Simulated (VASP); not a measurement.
# VPt (Pmma) in VASP: single point with r2SCAN

Aim: the single point of VPt with r2SCAN.

Program: VASP 6.6.1. These are calculated values, not measurements. Logs are shortened: lines on timing, memory, paths and dates and some standing lists are left out, and cuts for length are marked.

### Step 1. The cell of the first run

The structure is orthorhombic, space group Pmma (No. 51). The conventional cell has a = 4.393 Å, b = 2.682 Å, c = 4.772 Å, α = 90.00°, β = 90.00°, γ = 90.00°. Within 3.5 Å of V (site symmetry mm2) lie 8 Pt at 2.67 to 2.78 Å and 4 V at 2.68 to 2.73 Å. Pt (site symmetry mm2) has 8 V at 2.67 to 2.78 Å and 4 Pt at 2.68 to 2.79 Å within 3.5 Å.

### Step 2. Single point, r2SCAN

Contents of POSCAR:

```
VPt
1.0
    4.3926920100      0.0000000000      0.0000000000
    0.0000000000      2.6824038400      0.0000000000
    0.0000000000      0.0000000000      4.7721986100
V Pt
2 2
Direct
    0.2500000000      0.0000000000      0.1705165500
    0.7500000000      0.0000000000      0.8294834500
    0.2500000000      0.5000000000      0.6804687500
    0.7500000000      0.5000000000      0.3195312500
```

Contents of INCAR.step1:

```
SYSTEM = VPt
PREC = Accurate
ENCUT = 520
ISMEAR = -1
SIGMA = 0.05
LREAL = .False.
LASPH = .True.
NELM = 100
NBANDS = 31
GGA = PE
ALGO = Normal
EDIFF = 1E-4
LWAVE = .True.
LCHARG = .False.
```

Contents of INCAR.step2:

```
SYSTEM = VPt
PREC = Accurate
ENCUT = 520
EDIFF = 1E-7
ISMEAR = -1
SIGMA = 0.05
LREAL = .False.
LASPH = .True.
NELM = 100
ALGO = Normal
ISIF = 2
LWAVE = .False.
LCHARG = .False.
METAGGA = R2SCAN
LMIXTAU = .True.
NBANDS = 31
ISTART = 1
```

Contents of KPOINTS:

```
Automatic mesh
0
Gamma
  8 12 7
  0 0 0
```

Potentials or basis: VASP PAW PBE potentials, release 64 (V_sv, Pt).

On the command line:

```sh
$ cat potpaw_PBE.64/V_sv/POTCAR potpaw_PBE.64/Pt/POTCAR > POTCAR
$ cp INCAR.step1 INCAR
$ mpirun -np 1 vasp_std > vasp.out
$ cp INCAR.step2 INCAR
$ mpirun -np 1 vasp_std > vasp.out
```

OUTCAR:

```text
SYSTEM = VPt
   PREC = Accurate
   ENCUT = 520
   EDIFF = 1E-7
   ISMEAR = -1
   LREAL = .False.
   LASPH = .True.
   NELM = 100
   ISIF = 2
   METAGGA = R2SCAN
   ISTART = 1

 ion  position               nearest neighbor table
   1  0.250  0.000  0.171-   4 2.67   4 2.67   4 2.67   4 2.67   3 2.70   3 2.70   2 2.73   2 2.73
                             3 2.78   3 2.78
   2  0.750  0.000  0.829-   3 2.67   3 2.67   3 2.67   3 2.67   4 2.70   4 2.70   1 2.73   1 2.73
                             4 2.78   4 2.78
   3  0.250  0.500  0.680-   2 2.67   2 2.67   2 2.67   2 2.67   1 2.70   1 2.70   1 2.78   1 2.78
                             4 2.79   4 2.79
   4  0.750  0.500  0.320-   1 2.67   1 2.67   1 2.67   1 2.67   2 2.70   2 2.70   2 2.78   2 2.78
                             3 2.79   3 2.79

  LATTYP: Found a simple orthorhombic cell.
 ALAT       =     2.6824038400
 B/A-ratio  =     1.6375953331
 C/A-ratio  =     1.7790753722

  Lattice vectors:

 A1 = (   0.0000000000,  -2.6824038400,   0.0000000000)
 A2 = (   4.3926920100,   0.0000000000,   0.0000000000)
 A3 = (   0.0000000000,   0.0000000000,   4.7721986100)

Analysis of symmetry for initial positions (statically):
=====================================================================
 Subroutine PRICEL returns:
 Original cell was already a primitive cell.

 Routine SETGRP: Setting up the symmetry group for a
 simple orthorhombic supercell.

 Subroutine GETGRP returns: Found  8 space group operations
 (whereof  4 operations were pure point group operations)
 out of a pool of  8 trial point group operations.

The static configuration has the point symmetry C_2h.
 The point group associated with its full space group is D_2h.

Analysis of symmetry for dynamics (positions and initial velocities):
=====================================================================
 Subroutine PRICEL returns:
 Original cell was already a primitive cell.

 Routine SETGRP: Setting up the symmetry group for a
 simple orthorhombic supercell.

 Subroutine GETGRP returns: Found  8 space group operations
 (whereof  4 operations were pure point group operations)
 out of a pool of  8 trial point group operations.

The dynamic configuration has the point symmetry C_2h.
 The point group associated with its full space group is D_2h.

 Subroutine INISYM returns: Found  8 space group operations
 (whereof  4 operations are pure point group operations),
 and found     1 'primitive' translations

----------------------------------------------------------------------------------------

                                     Primitive cell

  volume of cell :      56.2307

  direct lattice vectors                    reciprocal lattice vectors
     4.392692010  0.000000000  0.000000000     0.227650834  0.000000000  0.000000000
     0.000000000  2.682403840  0.000000000     0.000000000  0.372799944  0.000000000
     0.000000000  0.000000000  4.772198610     0.000000000  0.000000000  0.209547021

  length of vectors
     4.392692010  2.682403840  4.772198610     0.227650834  0.372799944  0.209547021

  position of ions in fractional coordinates (direct lattice)
     0.250000000  0.000000000  0.170516550
     0.750000000  0.000000000  0.829483450
     0.250000000  0.500000000  0.680468750
     0.750000000  0.500000000  0.319531250

  ion indices of the primitive-cell ions
   primitive index   ion index
                 1           1
                 2           2
                 3           3
                 4           4

----------------------------------------------------------------------------------------

 KPOINTS: Automatic mesh

Automatic generation of k-mesh.
 Grid dimensions read from file:
 generate k-points for:    8   12    7

 Generating k-lattice:

  Cartesian coordinates                     Fractional coordinates (reciprocal lattice)
     0.028456354  0.000000000  0.000000000     0.125000000  0.000000000  0.000000000
     0.000000000  0.031066662  0.000000000     0.000000000  0.083333333  0.000000000
     0.000000000  0.000000000  0.029935289     0.000000000  0.000000000  0.142857143

  Length of vectors
     0.028456354  0.031066662  0.029935289

  Shift w.r.t. Gamma in fractional coordinates (k-lattice)
     0.000000000  0.000000000  0.000000000

 Subroutine IBZKPT returns following result:
 ===========================================

 Found    140 irreducible k-points:

 Following reciprocal coordinates:
            Coordinates               Weight
  0.000000  0.000000  0.000000      1.000000
  0.125000  0.000000  0.000000      2.000000
  0.250000  0.000000  0.000000      2.000000
  0.375000  0.000000  0.000000      2.000000
  0.500000  0.000000  0.000000      1.000000
  0.000000  0.083333  0.000000      2.000000
[... 16 lines left out ...]
  0.250000  0.333333  0.000000      4.000000
  0.375000  0.333333  0.000000      4.000000
 [... further k-points ...]
   k-points           NKPTS =    140   k-points in BZ     NKDIM =    140   number of bands    NBANDS=     31
   number of dos      NEDOS =    301   number of ions     NIONS =      4
   total plane-waves  NPLWV =  25920
   dimension x,y,z NGX =    36 NGY =   20 NGZ =   36
   dimension x,y,z NGXF=    72 NGYF=   40 NGZF=   72
   ions per type =               2   2
   NGX,Y,Z   is equivalent  to a cutoff of  13.62, 12.40, 12.54 a.u.
   NGXF,Y,Z  is equivalent  to a cutoff of  27.25, 24.79, 25.08 a.u.
 SYSTEM =  VPt
   PREC   = accura    normal or accurate (medium, high low for compatibility)
   ISTART =      1    job   : 0-new  1-cont  2-samecut
   ICHARG =      0    charge: 1-file 2-atom 10-const
   ISPIN  =      1    spin polarized calculation?
   LNONCOLLINEAR =      F non collinear calculations
   LSORBIT =      F    spin-orbit coupling
   LASPH  =      T    aspherical Exc in radial PAW
   ENCUT  =  520.0 eV  38.22 Ry    6.18 a.u.   8.17  4.99  8.87*2*pi/ulx,y,z
   NELM   =    100;   NELMIN=  2; NELMDL=  0     # of ELM steps
   EDIFF  = 0.1E-06   stopping-criterion for ELM
   LREAL  =      F    real-space projection
   EDIFFG = 0.1E-05   stopping-criterion for IOM
   NSW    =      0    number of steps for IOM
   IBRION =     -1    ionic relax: 0-MD 1-quasi-New 2-CG
   NFREE  =      0    steps in history (QN), initial steepest desc. (CG)
   ISIF   =      2    stress and relaxation
   ISYM   =      2    0-nonsym 1-usesym 2-fastsym
   POTIM  = 0.5000    time-step for ionic-motion
   TEBEG  =    0.0;   TEEND  =   0.0 temperature during run
   PSTRESS=    0.0 pullay stress
   NELECT =      46.0000    total number of electrons
   NUPDOWN=      -1.0000    fix difference up-down
   EMIN   =  10.00;   EMAX   =-10.00  energy-range for DOS
   EFERMI =   0.00;   METHOD = LEGACY
   ISMEAR =    -1;   SIGMA  =   0.05  broadening in eV -4-tet -1-fermi 0-gaus
   EFERMI_NEDOS =   21; number of points for ismear=-14 and -15
   IALGO  =     38    algorithm
   IMIX   =      4    mixing-type and parameters
     AMIX     =   0.40;   BMIX     =  1.00
     AMIX_MAG =   1.60;   BMIX_MAG =  1.00
  volume/ion in A,a.u.               =      14.06        94.87
  Fermi-wavevector in a.u.,A,eV,Ry     =   1.531098  2.893356 31.895605  2.344261
  Thomas-Fermi vector in A             =   2.638490
   LORBIT       =      0    0 simple, 1 ext, 2 COOP (PROOUT), +10 PAW based schemes
   METAGGA = R2SCAN    functional components
   LHFCALC =     F    Hartree Fock is set to
   AEXX    =    0.0000 exact exchange contribution
   IVDW    =     0    specifies the selected vdW correction
   LEPSILON=     F    determine dielectric tensor
   LRPA    =     F    only Hartree local field effects (RPA)
 non-spin polarized calculation
  energy-cutoff  :      520.00
  volume of cell :       56.23
 maximum number of plane-waves:      1538
 NGX is ok and might be reduce to    36
   NGX = 17   NGY =  9   NGZ = 17

 number of electron      45.9999995 magnetization

 Free energy of the ion-electron system (eV)
  ---------------------------------------------------
  ext. energy  EPLUGINS =         0.00000000
  ---------------------------------------------------
  free energy    TOTEN  =      -133.69545814 eV

  energy without entropy =     -133.66735836  energy(sigma->0) =     -133.68140825

 E-fermi :  11.0912     XC(G=0): -14.5072

 val. band max:       11.0882723035   @ k =   0.0000   0.1667   0.2857
 cond. band min:      11.0961045602   @ k =   0.5000   0.5000   0.4286
 fundamental gap:      0.0078322566
 Fermi energy:        11.0911677366

 k-point     1 :       0.0000    0.0000    0.0000
  band No.  band energies     occupation
      1     -55.8955      2.00000
      2     -55.8458      2.00000
      3     -28.7019      2.00000
      4     -28.6922      2.00000
      5     -28.5827      2.00000
      6     -28.4455      2.00000
[... 23 lines left out ...]
     30      13.6369      0.00000
     31      14.3934      0.00000

 k-point     2 :       0.1250    0.0000    0.0000
  band No.  band energies     occupation
      1     -55.8935      2.00000
      2     -55.8476      2.00000
      3     -28.7032      2.00000
      4     -28.6989      2.00000
      5     -28.5720      2.00000
      6     -28.4501      2.00000
[... 23 lines left out ...]
     30      13.5000      0.00000
     31      14.1743      0.00000

 k-point     3 :       0.2500    0.0000    0.0000
  band No.  band energies     occupation
      1     -55.8879      2.00000
      2     -55.8528      2.00000
      3     -28.7108      2.00000
      4     -28.7071      2.00000
      5     -28.5486      2.00000
      6     -28.4624      2.00000
[... 23 lines left out ...]
     30      13.4719      0.00000
     31      13.6319      0.00000

 k-point     4 :       0.3750    0.0000    0.0000
  band No.  band energies     occupation
      1     -55.8796      2.00000
      2     -55.8606      2.00000
      3     -28.7178      2.00000
      4     -28.7129      2.00000
      5     -28.5232      2.00000
      6     -28.4796      2.00000
[... 23 lines left out ...]
     30      13.4105      0.00000
     31      13.4454      0.00000

 k-point     5 :       0.5000    0.0000    0.0000
  band No.  band energies     occupation
      1     -55.8700      2.00000
      2     -55.8700      2.00000
      3     -28.7177      2.00000
      4     -28.7177      2.00000
      5     -28.5000      2.00000
      6     -28.5000      2.00000
[... 23 lines left out ...]
     30      13.3842      0.00000
     31      14.0471      0.00000
[... 542 lines left out ...]
     30      16.3574      0.00000
     31      17.0821      0.00000

 k-point    22 :       0.1250    0.3333    0.0000
  band No.  band energies     occupation
      1     -55.8476      2.00000
      2     -55.8034      2.00000
      3     -28.6793      2.00000
      4     -28.6651      2.00000
      5     -28.6580      2.00000
      6     -28.6326      2.00000
[... 23 lines left out ...]
     30      16.1888      0.00000
     31      17.3075      0.00000

 k-point    23 :       0.2500    0.3333    0.0000
  band No.  band energies     occupation
      1     -55.8424      2.00000
      2     -55.8086      2.00000
      3     -28.6736      2.00000
      4     -28.6691      2.00000
      5     -28.6673      2.00000
      6     -28.6371      2.00000
[... 23 lines left out ...]
     30      15.3123      0.00000
     31      17.4338      0.00000

 k-point    24 :       0.3750    0.3333    0.0000
  band No.  band energies     occupation
      1     -55.8347      2.00000
      2     -55.8164      2.00000
      3     -28.6751      2.00000
      4     -28.6745      2.00000
      5     -28.6633      2.00000
      6     -28.6444      2.00000
[... 23 lines left out ...]
     30      14.1905      0.00000
     31      17.8366      0.00000

 [... further k-points ...]
[... 5 lines left out ...]
  --------------------------------------------------------------------------------------
  -------------------------------------------------------------------------------------
  Total       -0.1500854     -0.0381245      0.0959678      0.0000000      0.0000000     -0.0000000
  in kB       -4.2763744     -1.0862793      2.7344045      0.0000000      0.0000000     -0.0000000
  external PRESSURE =      -0.8760831 kB  Pullay stress =       0.0000000 kB

 VOLUME and BASIS-vectors are now :
 -----------------------------------------------------------------------------
  energy-cutoff  :      520.00
  volume of cell :       56.23
      direct lattice vectors                 reciprocal lattice vectors
     4.392692010  0.000000000  0.000000000     0.227650834  0.000000000  0.000000000
     0.000000000  2.682403840  0.000000000     0.000000000  0.372799944  0.000000000
     0.000000000  0.000000000  4.772198610     0.000000000  0.000000000  0.209547021

 POSITION                                       TOTAL-FORCE (eV/Angst)
 -----------------------------------------------------------------------------------
      1.09817      0.00000      0.81374        -0.000000      0.000000      0.007110
      3.29452      0.00000      3.95846         0.000000      0.000000     -0.007110
      1.09817      1.34120      3.24733         0.000000     -0.000000     -0.021080
      3.29452      1.34120      1.52487         0.000000      0.000000      0.021080
 -----------------------------------------------------------------------------------
    total drift:                                0.000000     -0.000000     -0.000000

  FREE ENERGIE OF THE ION-ELECTRON SYSTEM (eV)
  ---------------------------------------------------
  free  energy   TOTEN  =      -133.6954581388 eV

  energy  without entropy=     -133.6673583576  energy(sigma->0) =     -133.68140825
```

Wall time 29 min (1 thread of AMD EPYC 7R13, shared host); peak memory 0.3 GiB.

What came out:

| Property | Result |
| --- | --- |
| Free energy | -133.6955 eV |
| Pressure | -0.1 GPa |
| Largest force | 0.021 eV/Å |
| Band gap on the k mesh | zero (band 23 reaches 12.03 eV, above the bottom of band 24 at 9.80 eV) |

Forces on the atoms (eV/Å):
```
V    0.000  0.000  0.007
V    0.000  0.000 -0.007
Pt   0.000  0.000 -0.021
Pt   0.000  0.000  0.021
```

Caveat: the PAW data sets were made with another functional, which shifts forces and pressure a little; spin-orbit coupling is left out, which moves the levels of the heavy elements.
